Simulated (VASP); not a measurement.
# C on the N site in a supercell of GaN, part 9 of 17

Wanted: what C on the N site costs in GaN and how the lattice relaxes round it. The start is a cell from a database of measured crystal structures.

VASP 6.6.1, plane waves and PAW; the level of theory is named at each step.

So far. Step 12 (Defect, share of exact exchange, functional PBE, share …): The run ends at a pressure of -0.53 GPa, with forces up to 0.067 eV/Å.

The database entry behind the starting cell differs from later determinations by our own check (about 0.3 % short, ideal inner coordinate), so it need not match the best structure at ambient conditions.

### Step 13. Orbitals for perfect supercell, share of exact exchange

This step: PBE; plane waves and PAW (Ga, N) (VASP 6.6.1).

System of this step: GaN. The cell holds 72 atoms: 36 Ga and 36 N. Its edges and angles: a = 9.742 Å, b = 9.742 Å, c = 10.566 Å, α = 90.0°, β = 90.0°, γ = 120.0°. It derives from GaN.

The input, INCAR:

```
SYSTEM = GaN
PREC = Accurate
ENCUT = 400
EDIFF = 1E-05
NELM = 100
ISMEAR = 0
SIGMA = 0.05
LREAL = Auto
ALGO = Fast
GGA = PE
NBANDS = 194
LORBIT = 11
LWAVE = .TRUE.
LCHARG = .FALSE.
ISYM = 0
```

The input, POSCAR:

```
GaN
1.0
    9.7424511399      0.0000000000      0.0000000000
   -4.8712255698      8.4372101820      0.0000000000
    0.0000000000      0.0000000000     10.5659880522
Ga N
36 36
Direct
    0.2222222222      0.1111111111      0.2495338676
    0.2222222222      0.1111111111      0.7495338676
    0.2222222222      0.4444444444      0.2495338676
    0.2222222222      0.4444444444      0.7495338676
    0.2222222222      0.7777777778      0.2495338676
    0.2222222222      0.7777777778      0.7495338676
    0.5555555556      0.1111111111      0.2495338676
    0.5555555556      0.1111111111      0.7495338676
    0.5555555556      0.4444444444      0.2495338676
    0.5555555556      0.4444444444      0.7495338676
    0.5555555556      0.7777777778      0.2495338676
    0.5555555556      0.7777777778      0.7495338676
    0.8888888889      0.1111111111      0.2495338676
    0.8888888889      0.1111111111      0.7495338676
    0.8888888889      0.4444444444      0.2495338676
    0.8888888889      0.4444444444      0.7495338676
    0.8888888889      0.7777777778      0.2495338676
    0.8888888889      0.7777777778      0.7495338676
    0.1111111111      0.2222222222      0.4995338676
    0.1111111111      0.2222222222      0.9995338676
    0.1111111111      0.5555555556      0.4995338676
    0.1111111111      0.5555555556      0.9995338676
    0.1111111111      0.8888888889      0.4995338676
    0.1111111111      0.8888888889      0.9995338676
    0.4444444444      0.2222222222      0.4995338676
    0.4444444444      0.2222222222      0.9995338676
    0.4444444444      0.5555555556      0.4995338676
    0.4444444444      0.5555555556      0.9995338676
    0.4444444444      0.8888888889      0.4995338676
    0.4444444444      0.8888888889      0.9995338676
    0.7777777778      0.2222222222      0.4995338676
    0.7777777778      0.2222222222      0.9995338676
    0.7777777778      0.5555555556      0.4995338676
    0.7777777778      0.5555555556      0.9995338676
    0.7777777778      0.8888888889      0.4995338676
    0.7777777778      0.8888888889      0.9995338676
    0.2222222222      0.1111111111      0.4379661324
    0.2222222222      0.1111111111      0.9379661324
    0.2222222222      0.4444444444      0.4379661324
    0.2222222222      0.4444444444      0.9379661324
    0.2222222222      0.7777777778      0.4379661324
    0.2222222222      0.7777777778      0.9379661324
    0.5555555556      0.1111111111      0.4379661324
    0.5555555556      0.1111111111      0.9379661324
    0.5555555556      0.4444444444      0.4379661324
    0.5555555556      0.4444444444      0.9379661324
    0.5555555556      0.7777777778      0.4379661324
    0.5555555556      0.7777777778      0.9379661324
    0.8888888889      0.1111111111      0.4379661324
    0.8888888889      0.1111111111      0.9379661324
    0.8888888889      0.4444444444      0.4379661324
    0.8888888889      0.4444444444      0.9379661324
    0.8888888889      0.7777777778      0.4379661324
    0.8888888889      0.7777777778      0.9379661324
    0.1111111111      0.2222222222      0.1879661324
    0.1111111111      0.2222222222      0.6879661324
    0.1111111111      0.5555555556      0.1879661324
    0.1111111111      0.5555555556      0.6879661324
    0.1111111111      0.8888888889      0.1879661324
    0.1111111111      0.8888888889      0.6879661324
    0.4444444444      0.2222222222      0.1879661324
    0.4444444444      0.2222222222      0.6879661324
    0.4444444444      0.5555555556      0.1879661324
    0.4444444444      0.5555555556      0.6879661324
    0.4444444444      0.8888888889      0.1879661324
    0.4444444444      0.8888888889      0.6879661324
    0.7777777778      0.2222222222      0.1879661324
    0.7777777778      0.2222222222      0.6879661324
    0.7777777778      0.5555555556      0.1879661324
    0.7777777778      0.5555555556      0.6879661324
    0.7777777778      0.8888888889      0.1879661324
    0.7777777778      0.8888888889      0.6879661324
```

The input, KPOINTS:

```
Automatic mesh
0
Gamma
1 1 1
0 0 0
```

Potentials, in the order of the species: Ga and N (PBE family, release 64).

Launch:

```bash
$ export OMP_NUM_THREADS=5
$ mpirun -np 1 vasp_gam
```

Log:

```text
[... set-up lines as in an earlier step ...]
 entering main loop
       N       E                     dE             d eps       ncg     rms          rms(c)
DAV:   1     0.192111378430E+04    0.19211E+04   -0.12976E+05   396   0.115E+03
DAV:   2    -0.283170275533E+03   -0.22043E+04   -0.20592E+04   488   0.277E+02
DAV:   3    -0.500671577618E+03   -0.21750E+03   -0.21406E+03   480   0.909E+01
DAV:   4    -0.507099813972E+03   -0.64282E+01   -0.63888E+01   496   0.158E+01
DAV:   5    -0.507290231288E+03   -0.19042E+00   -0.18992E+00   496   0.243E+00    0.537E+01
RMM:   6    -0.430681179248E+03    0.76609E+02   -0.29949E+02   426   0.276E+01    0.211E+01
RMM:   7    -0.433689375041E+03   -0.30082E+01   -0.53921E+01   472   0.121E+01    0.126E+01
RMM:   8    -0.432828467551E+03    0.86091E+00   -0.40687E+00   458   0.411E+00    0.241E+00
RMM:   9    -0.432851568767E+03   -0.23101E-01   -0.79018E-01   502   0.150E+00    0.116E+00
RMM:  10    -0.432882673337E+03   -0.31105E-01   -0.62722E-01   483   0.126E+00    0.991E-01
RMM:  11    -0.432870491195E+03    0.12182E-01   -0.20554E-01   466   0.877E-01    0.416E-01
RMM:  12    -0.432866285762E+03    0.42054E-02   -0.15071E-02   488   0.260E-01    0.200E-01
RMM:  13    -0.432865769175E+03    0.51659E-03   -0.10430E-02   486   0.161E-01    0.475E-02
RMM:  14    -0.432865810560E+03   -0.41385E-04   -0.15206E-03   503   0.709E-02    0.166E-02
RMM:  15    -0.432865833939E+03   -0.23379E-04   -0.31145E-04   519   0.262E-02    0.111E-02
RMM:  16    -0.432865836990E+03   -0.30505E-05   -0.32558E-05   374   0.997E-03
   1 F= -.43286584E+03 E0= -.43286584E+03  d E =-.580124E-11
 writing wavefunctions
```

It took 33 s on 1 × NVIDIA H100 80GB HBM3, 81559 MiB with 1 MPI rank of AMD EPYC 7R13 (Zen 3), card shared with another run, shared host; peak memory 2 GiB.

Parts of OUTCAR (step 13):

```text
   NELECT =     288.0000    total number of electrons

 E-fermi :   2.8654

 k-point     1 :       0.0000    0.0000    0.0000
  band No.  band energies     occupation
    ...
    140       2.1302      2.00000
    141       2.1302      2.00000
    142       2.5931      2.00000
    143       2.6256      2.00000
    144       2.6256      2.00000
    145       4.2008      0.00000
    146       6.5347      0.00000
    147       6.5545      0.00000
    148       6.5545      0.00000
    149       7.2352      0.00000
    ...

  Total      -11.3350530    -11.3353409    -22.0766407     -0.0000271      0.0001323      0.0001613
  in kB      -20.9101388    -20.9106699    -40.7254932     -0.0000500      0.0002441      0.0002975
  external PRESSURE =     -27.5154340 kB  Pullay stress =       0.0000000 kB

 POSITION                                       TOTAL-FORCE (eV/Angst)
 -----------------------------------------------------------------------------------
      1.62374      0.93747      2.63657        -0.000603     -0.000335      0.010888
      1.62374      0.93747      7.91957        -0.000564     -0.000338      0.010898
      0.00000      3.74987      2.63657        -0.000014     -0.003277      0.012859
      0.00000      3.74987      7.91957        -0.000002     -0.003318      0.012916
     -1.62374      6.56227      2.63657        -0.002953      0.001652      0.012931
     -1.62374      6.56227      7.91957        -0.002847      0.001673      0.012900
      4.87123      0.93747      2.63657         0.000038     -0.003647      0.013325
      4.87123      0.93747      7.91957        -0.000026     -0.003696      0.013331
      3.24748      3.74987      2.63657        -0.003156      0.001862      0.013325
      3.24748      3.74987      7.91957        -0.003170      0.001853      0.013317
      1.62374      6.56227      2.63657         0.002868      0.001652      0.012935
      1.62374      6.56227      7.91957         0.002838      0.001635      0.012876
      8.11871      0.93747      2.63657         0.000586     -0.000353      0.010953
      8.11871      0.93747      7.91957         0.000585     -0.000315      0.010958
      6.49497      3.74987      2.63657         0.003175      0.001863      0.013283
      6.49497      3.74987      7.91957         0.003175      0.001895      0.013377
      4.87123      6.56227      2.63657         0.000005      0.000652      0.010949
      4.87123      6.56227      7.91957         0.000003      0.000610      0.010945
      0.00000      1.87494      5.27807        -0.000033     -0.000913      0.012644
      0.00000      1.87494     10.56106        -0.000004     -0.000917      0.012673
     -1.62374      4.68734      5.27807         0.001595      0.000911      0.012556
     -1.62374      4.68734     10.56106         0.001544      0.000847      0.012618
     -3.24748      7.49974      5.27807        -0.000826      0.000463      0.012623
     -3.24748      7.49974     10.56106        -0.000895      0.000454      0.012690
[...]
-----------------------------------------------------------------------------------
    total drift:                                0.000268     -0.000373     -0.006145

  FREE ENERGIE OF THE ION-ELECTRON SYSTEM (eV)
  ---------------------------------------------------
  free  energy   TOTEN  =      -432.8658369896 eV

  energy  without entropy=     -432.8658369896  energy(sigma->0) =     -432.86583699

[... 5 parts as in an earlier step ...]

[... 4 further parts left out ...]
```

This step gave:

* electronic cycles: 16
* free energy (TOTEN): -432.8658 eV
* Fermi energy: 2.865 eV
* gap on the k-mesh: 1.575 eV
* least direct gap on the k-mesh: 1.575 eV

Energy at zero smearing: -432.86584 eV.

The run ends at a pressure of -2.75 GPa, with forces up to 0.014 eV/Å.

### Step 14. Perfect supercell, share of exact exchange, functional HSE06, share of exact exchange 0.1

This step: HSE06; plane waves and PAW (Ga, N) (VASP 6.6.1).

The input, INCAR:

```
SYSTEM = GaN
PREC = Normal
ENCUT = 400
EDIFF = 1E-04
NELM = 100
ISMEAR = 0
SIGMA = 0.05
LREAL = Auto
ALGO = All
LHFCALC = .TRUE.
AEXX = 0.1
GGA = PE
HFSCREEN = 0.2
LASPH = .TRUE.
NBANDS = 194
PRECFOCK = Fast
LORBIT = 11
LWAVE = .FALSE.
LCHARG = .FALSE.
ISYM = 0
```

POSCAR is that of step 13.

KPOINTS is that of step 13.

The WAVECAR or CHGCAR of an earlier step is read.

Log:

```text
[banner, memory and clock lines left out]
running    1 mpi-ranks, on    1 nodes
 distrk:  each k-point on    1 cores,    1 groups
 distr:  one band on    1 cores,    1 groups
 Offloading initialized ...    1 GPUs detected
 POSCAR found type information on POSCAR GaN
 POSCAR found :  2 types and      72 ions
 LDA part: xc-table for (Slater+PW92), standard interpolation
 found WAVECAR, reading the header
 POSCAR, INCAR and KPOINTS ok, starting setup
 FFT: planning ... GRIDC
 FFT: planning ... GRID_SOFT
 FFT: planning ... GRID
 reading WAVECAR
 the WAVECAR file was read successfully
 initial charge from wavefunction
 entering main loop
       N       E                     dE             d eps       ncg     rms           ort
SDA:   1    -0.469876989208E+03   -0.46988E+03    0.00000E+00   194   0.954E+00   0.000E+00
 gam= 0.000 g(H,U,f)=  0.879E+00 0.744E-01 0.190E-14 ort(H,U,f) = 0.000E+00 0.000E+00 0.000E+00
 gam= 0.000 trial= 0.400  step=  0.8082 mean=  0.4000
CGA:   2    -0.470261968539E+03   -0.38498E+00   -0.38539E+00   194   0.124E+00  -0.174E-02
 gam= 0.131 g(H,U,f)=  0.802E-01 0.443E-01 0.277E-15 ort(H,U,f) =-0.558E-01 0.540E-01 0.472E-15
 gam= 0.131 trial= 0.441  step=  0.6215 mean=  0.4408
CGA:   3    -0.470300674442E+03   -0.38706E-01   -0.38614E-01   194   0.275E-01   0.733E-03
 gam= 0.221 g(H,U,f)=  0.236E-01 0.397E-02 0.196E-17 ort(H,U,f) =-0.126E-01 0.134E-01 0.604E-17
 gam= 0.221 trial= 0.459  step=  0.8536 mean=  0.4589
CGA:   4    -0.470312564634E+03   -0.11890E-01   -0.11817E-01   194   0.388E-02   0.360E-03
 gam= 0.141 g(H,U,f)=  0.327E-02 0.608E-03 0.116E-14 ort(H,U,f) =-0.224E-02 0.260E-02 0.530E-14
 gam= 0.141 trial= 0.498  step=  0.7701 mean=  0.4984
CGA:   5    -0.470314086007E+03   -0.15214E-02   -0.15144E-02   194   0.696E-03   0.498E-04
 gam= 0.179 g(H,U,f)=  0.605E-03 0.911E-04 0.846E-17 ort(H,U,f) =-0.298E-03 0.347E-03 0.398E-16
 gam= 0.179 trial= 0.526  step=  0.7384 mean=  0.5255
CGA:   6    -0.470314346186E+03   -0.26018E-03   -0.26041E-03   194   0.958E-04  -0.227E-05
 gam= 0.138 g(H,U,f)=  0.797E-04 0.161E-04 0.209E-17 ort(H,U,f) =-0.600E-04 0.577E-04 0.121E-16
 gam= 0.138 trial= 0.547  step=  0.7739 mean=  0.5468
CGA:   7    -0.470314382522E+03   -0.36336E-04   -0.36937E-04   194   0.234E-04  -0.530E-05
 gam= 0.244 g(H,U,f)=  0.192E-04 0.423E-05 0.938E-19 ort(H,U,f) =-0.142E-04 0.892E-05 0.558E-18
 gam= 0.244 trial= 0.570  step=  0.5305 mean=  0.5695
 final diagonalization occupied
   1 F= -.47031438E+03 E0= -.47031438E+03  d E =-.296810E-15
```

Run time: 4 min. Hardware: 1 × NVIDIA H100 80GB HBM3, 81559 MiB with 1 MPI rank; peak memory 1.5 GiB.

OUTCAR, selected parts (step 14):

```text
   NELECT =     288.0000    total number of electrons

  exchange ACFDT corr.  =        -0.00000000  see jH, gK, PRB 81, 115126

  exchange ACFDT corr.  =         0.00000000  see jH, gK, PRB 81, 115126

 E-fermi :   2.5675

 k-point     1 :       0.0000    0.0000    0.0000
  band No.  band energies     occupation
    ...
    140       1.7646      2.00000
    141       1.7649      2.00000
    142       2.2783      2.00000
    143       2.2783      2.00000
    144       2.2792      2.00000
    145       4.3758      0.00000
    146       6.7704      0.00000
    147       6.7880      0.00000
    148       6.7880      0.00000
    149       7.4546      0.00000
    ...

 POSITION                                       TOTAL-FORCE (eV/Angst)
 -----------------------------------------------------------------------------------
      1.62374      0.93747      2.63657         0.000288      0.000010     -0.011581
      1.62374      0.93747      7.91957         0.000661     -0.000279     -0.012177
      0.00000      3.74987      2.63657         0.000187      0.000111     -0.011526
      0.00000      3.74987      7.91957         0.000078      0.000321     -0.012174
     -1.62374      6.56227      2.63657         0.000386     -0.000202     -0.011739
     -1.62374      6.56227      7.91957         0.000196     -0.000047     -0.011888
      4.87123      0.93747      2.63657         0.000195     -0.000155     -0.011801
      4.87123      0.93747      7.91957         0.000261      0.000034     -0.012180
      3.24748      3.74987      2.63657        -0.000060     -0.000084     -0.011802
      3.24748      3.74987      7.91957         0.000363     -0.000180     -0.012121
      1.62374      6.56227      2.63657        -0.000137     -0.000308     -0.011349
      1.62374      6.56227      7.91957        -0.000026     -0.000046     -0.012077
      8.11871      0.93747      2.63657         0.000004      0.000160     -0.011328
      8.11871      0.93747      7.91957        -0.000475     -0.000037     -0.012192
      6.49497      3.74987      2.63657         0.000322     -0.000191     -0.011764
      6.49497      3.74987      7.91957         0.000045     -0.000304     -0.011958
      4.87123      6.56227      2.63657         0.000240     -0.000195     -0.011464
      4.87123      6.56227      7.91957         0.000277     -0.000315     -0.011968
      0.00000      1.87494      5.27807        -0.000364      0.000137      0.018901
      0.00000      1.87494     10.56106        -0.000290      0.000252      0.019440
     -1.62374      4.68734      5.27807         0.000022      0.000106      0.019046
     -1.62374      4.68734     10.56106        -0.000217      0.000351      0.019205
     -3.24748      7.49974      5.27807        -0.000120      0.000043      0.019238
     -3.24748      7.49974     10.56106         0.000177     -0.000236      0.019135
[...]
-----------------------------------------------------------------------------------
    total drift:                                0.000304      0.000142      0.348182

  FREE ENERGIE OF THE ION-ELECTRON SYSTEM (eV)
  ---------------------------------------------------
  free  energy   TOTEN  =      -470.3143825220 eV

  energy  without entropy=     -470.3143825220  energy(sigma->0) =     -470.31438252

[... 6 parts as in an earlier step ...]

[... 3 further parts left out ...]
```

The k-mesh is coarse for exact exchange; levels may shift by about 0.1 eV on a finer one. The PAW data sets were made with PBE, which is usual practice but a small mismatch for other functionals.

Numbers from this step:

```
electronic cycles              : 7
free energy (TOTEN)            : -470.3144 eV
Fermi energy                   : 2.567 eV
gap on the k-mesh              : 2.097 eV
least direct gap on the k-mesh : 2.097 eV
```

Energy at zero smearing: -470.31438 eV.

(Continued in part 10 of 17.)

[Lines on the potential files, build, host, timing and source positions are cut from VASP's logs without a mark.]

[Logs are printed without paths, hosts, clocks, repeated set-up lines and the standing remarks that a program may print on its own settings, such as how far it seeks lower states.]

[Hosts, paths, dates, database ids (printed as entryN), source tags and the programs' standing remarks are cut or masked in the printed files.]

[In band tables of VASP the shares of atoms and orbitals are scaled to a sum of 1 inside the atoms' spheres.]

[Runs that stopped without an error message from VASP are left out.]
